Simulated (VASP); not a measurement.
# Ta2O5 (P2/m) in VASP: a series of runs

The runs below take Ta2O5 through single point, relaxation of cell and atoms, with PBEsol.

Everything below comes from runs of VASP 6.6.1. Logs are shortened: lines on timing, memory, paths and dates and some standing lists are left out, and cuts for length are marked.

### Step 1. The cell of the first run

It takes space group P2/m (No. 10, monoclinic). Conventional cell: a = 3.839 Å, b = 3.860 Å, c = 6.779 Å, α = 90.00°, β = 106.37°, γ = 90.00°. Within 2.5 Å of Ta (site symmetry m) lie 6 O at 1.90 to 2.20 Å. O (site symmetry m) has 2 Ta at 1.93 Å within 2.6 Å. O (site symmetry m) has 3 Ta at 1.98 to 2.20 Å and 2 O at 2.56 Å within 2.6 Å. O (site symmetry 2/m) has 2 Ta at 1.90 Å within 2.5 Å.

### Step 2. Single point, PBEsol

The input, INCAR:

```
SYSTEM = Ta2O5
ALGO = Normal
EDIFF = 1E-6
ENCUT = 520
GGA = PS
ISIF = 2
ISMEAR = 0
LASPH = .True.
LCHARG = .False.
LREAL = .False.
LWAVE = .False.
NBANDS = 35
NELM = 100
PREC = Accurate
SIGMA = 0.02
```

The input, KPOINTS:

```
k-points
0
Gamma
  8 8 4
  0 0 0
```

The input, POSCAR:

```
Ta2O5
1.0
    3.8393801235      0.0000000000     -0.0273897756
    0.0000000000      3.8598247579      0.0000000000
   -1.8645343121      0.0000000000      6.5173206802
Ta O
2 5
Direct
    0.6463655895      0.0000000000      0.7921547523
    0.3536344105      0.0000000000      0.2078452477
    0.6505450541      0.5000000000      0.7990690814
    0.3494549459      0.5000000000      0.2009309186
    0.1855019351      0.0000000000      0.8702948340
    0.8144980649      0.0000000000      0.1297051660
    0.5000000000      0.0000000000      0.5000000000
```

Potentials or basis: VASP PAW PBE potentials, release 64 (Ta_pv, O).

Run with:

```
$ cat potpaw_PBE.64/Ta_pv/POTCAR potpaw_PBE.64/O/POTCAR > POTCAR
$ mpirun -np 1 vasp_std > vasp.out
```

OUTCAR:

```text
SYSTEM = Ta2O5
   EDIFF = 1E-6
   ENCUT = 520
   GGA = PS
   ISIF = 2
   ISMEAR = 0
   LASPH = .True.
   LREAL = .False.
   NELM = 100
   PREC = Accurate

 ion  position               nearest neighbor table
   1  0.646  0.000  0.792-   7 1.90   3 1.93   3 1.93   5 1.98   5 1.99   6 2.20   2 3.32   2 3.32

   2  0.354  0.000  0.208-   7 1.90   4 1.93   4 1.93   6 1.98   6 1.99   5 2.20   1 3.32   1 3.32

   3  0.651  0.500  0.799-   1 1.93   1 1.93
   4  0.349  0.500  0.201-   2 1.93   2 1.93
   5  0.186  0.000  0.870-   1 1.98   1 1.99   2 2.20
   6  0.814  0.000  0.130-   2 1.98   2 1.99   1 2.20
   7  0.500  0.000  0.500-   1 1.90   2 1.90

  LATTYP: Found a simple monoclinic cell.
 ALAT       =     3.8394778203
 B/A-ratio  =     1.0052994023
 C/A-ratio  =     1.7655492757
 COS(beta)  =    -0.2819058271

  Lattice vectors:

 A1 = (   3.8393801235,   0.0000000000,  -0.0273897756)
 A2 = (   0.0000000000,   3.8598247579,   0.0000000000)
 A3 = (  -1.8645343121,   0.0000000000,   6.5173206802)

Analysis of symmetry for initial positions (statically):
=====================================================================
 Subroutine PRICEL returns:
 Original cell was already a primitive cell.

 Routine SETGRP: Setting up the symmetry group for a
 simple monoclinic supercell.

 Subroutine GETGRP returns: Found  4 space group operations
 (whereof  4 operations were pure point group operations)
 out of a pool of  4 trial point group operations.

The static configuration has the point symmetry C_2h.

Analysis of symmetry for dynamics (positions and initial velocities):
=====================================================================
 Subroutine PRICEL returns:
 Original cell was already a primitive cell.

 Routine SETGRP: Setting up the symmetry group for a
 simple monoclinic supercell.

 Subroutine GETGRP returns: Found  4 space group operations
 (whereof  4 operations were pure point group operations)
 out of a pool of  4 trial point group operations.

The dynamic configuration has the point symmetry C_2h.

 Subroutine INISYM returns: Found  4 space group operations
 (whereof  4 operations are pure point group operations),
 and found     1 'primitive' translations

----------------------------------------------------------------------------------------

                                     Primitive cell

  volume of cell :      96.3852

[... 97 lines left out ...]
   NELM   =    100;   NELMIN=  2; NELMDL= -5     # of ELM steps
   EDIFF  = 0.1E-05   stopping-criterion for ELM
   LREAL  =      F    real-space projection
   EDIFFG = 0.1E-04   stopping-criterion for IOM
   NSW    =      0    number of steps for IOM
   IBRION =     -1    ionic relax: 0-MD 1-quasi-New 2-CG
   NFREE  =      0    steps in history (QN), initial steepest desc. (CG)
   ISIF   =      2    stress and relaxation
   ISYM   =      2    0-nonsym 1-usesym 2-fastsym
   POTIM  = 0.5000    time-step for ionic-motion
   TEBEG  =    0.0;   TEEND  =   0.0 temperature during run
   PSTRESS=    0.0 pullay stress
   NELECT =      52.0000    total number of electrons
   NUPDOWN=      -1.0000    fix difference up-down
   EMIN   =  10.00;   EMAX   =-10.00  energy-range for DOS
   EFERMI =   0.00;   METHOD = LEGACY
   ISMEAR =     0;   SIGMA  =   0.02  broadening in eV -4-tet -1-fermi 0-gaus
   EFERMI_NEDOS =   21; number of points for ismear=-14 and -15
   IALGO  =     38    algorithm
   IMIX   =      4    mixing-type and parameters
     AMIX     =   0.40;   BMIX     =  1.00
     AMIX_MAG =   1.60;   BMIX_MAG =  1.00
  volume/ion in A,a.u.               =      13.77        92.92
  Fermi-wavevector in a.u.,A,eV,Ry     =   1.332721  2.518477 24.165908  1.776144
  Thomas-Fermi vector in A             =   2.461634
   LORBIT       =      0    0 simple, 1 ext, 2 COOP (PROOUT), +10 PAW based schemes
   GGA     = PS    functional components
   LHFCALC =     F    Hartree Fock is set to
   AEXX    =    0.0000 exact exchange contribution
   IVDW    =     0    specifies the selected vdW correction
   LEPSILON=     F    determine dielectric tensor
   LRPA    =     F    only Hartree local field effects (RPA)
 non-spin polarized calculation
 Gauss-broadening in eV      SIGMA  =   0.02
  energy-cutoff  :      520.00
  volume of cell :       96.39
 maximum number of plane-waves:      2616
 NGX is ok and might be reduce to    30
   NGX = 15   NGY = 15   NGZ = 25

 number of electron      52.0000012 magnetization

 Free energy of the ion-electron system (eV)
  ---------------------------------------------------
  ext. energy  EPLUGINS =         0.00000000
  ---------------------------------------------------
  free energy    TOTEN  =       -71.13029126 eV

  energy without entropy =      -71.13029126  energy(sigma->0) =      -71.13029126

 E-fermi :   1.1176     XC(G=0): -10.1515

 val. band max:        0.9279694135   @ k =   0.5000   0.5000   0.5000
 cond. band min:       3.0431459727   @ k =  -0.0000   0.0000   0.5000
 fundamental gap:      2.1151765592
 Fermi energy:         1.1175558801

 k-point     1 :       0.0000    0.0000    0.0000
  band No.  band energies     occupation
      1     -33.6734      2.00000
      2     -33.4890      2.00000
      3     -33.4251      2.00000
      4     -33.4163      2.00000
      5     -33.2833      2.00000
      6     -33.2616      2.00000
[... 901 lines left out ...]
     34       9.2877      0.00000
     35      10.0719      0.00000

 [... further k-points ...]
[... 5 lines left out ...]
  --------------------------------------------------------------------------------------
  -------------------------------------------------------------------------------------
  Total        0.4251470      0.7198358      0.4888921      0.0000000      0.0000000     -0.0076749
  in kB        7.0670659     11.9655727      8.1266787      0.0000000      0.0000000     -0.1275764
  external PRESSURE =       9.0531058 kB  Pullay stress =       0.0000000 kB

 VOLUME and BASIS-vectors are now :
 -----------------------------------------------------------------------------
  energy-cutoff  :      520.00
  volume of cell :       96.39
      direct lattice vectors                 reciprocal lattice vectors
     3.839380123  0.000000000 -0.027389776     0.260991377  0.000000000  0.074666784
     0.000000000  3.859824758  0.000000000     0.000000000  0.259079120  0.000000000
    -1.864534312  0.000000000  6.517320680     0.001096846  0.000000000  0.153751082

 POSITION                                       TOTAL-FORCE (eV/Angst)
 -----------------------------------------------------------------------------------
      1.00464      0.00000      5.14502         0.000886      0.000000      0.058400
      0.97020      0.00000      1.34491        -0.000886     -0.000000     -0.058400
      1.00780      1.92991      5.18997         0.000427      0.000000      0.000180
      0.96705      1.92991      1.29996        -0.000427      0.000000     -0.000180
     -0.91048      0.00000      5.66691        -0.001439      0.000000      0.004032
      2.88533      0.00000      0.82302         0.001439     -0.000000     -0.004032
      0.98742      0.00000      3.24497         0.000000      0.000000     -0.000000
 -----------------------------------------------------------------------------------
    total drift:                               -0.000000     -0.000000      0.000000

  FREE ENERGIE OF THE ION-ELECTRON SYSTEM (eV)
  ---------------------------------------------------
  free  energy   TOTEN  =       -71.1302912625 eV

  energy  without entropy=      -71.1302912625  energy(sigma->0) =      -71.13029126
```

Run time: 2.9 min. Hardware: 1 thread of AMD EPYC 9R14 (Zen 4), shared host; peak memory 0.33 GiB.

Results:

- Free energy: -71.1303 eV
- Pressure: 0.9 GPa
- Largest force: 0.058 eV/Å
- Band gap on the k mesh: 2.12 eV, indirect (least direct gap 2.74 eV)

Forces in eV/Å, atoms in the order of the input:
```
Ta   0.001  0.000  0.058
Ta  -0.001  0.000 -0.058
O    0.000  0.000  0.000
O    0.000  0.000  0.000
O   -0.001  0.000  0.004
O    0.001  0.000 -0.004
O    0.000  0.000  0.000
```

Caveat: the PAW data sets were made with another functional, which shifts forces and pressure a little; spin-orbit coupling is left out, which moves the levels of the heavy elements.

(Continued in part 2 of 2.)
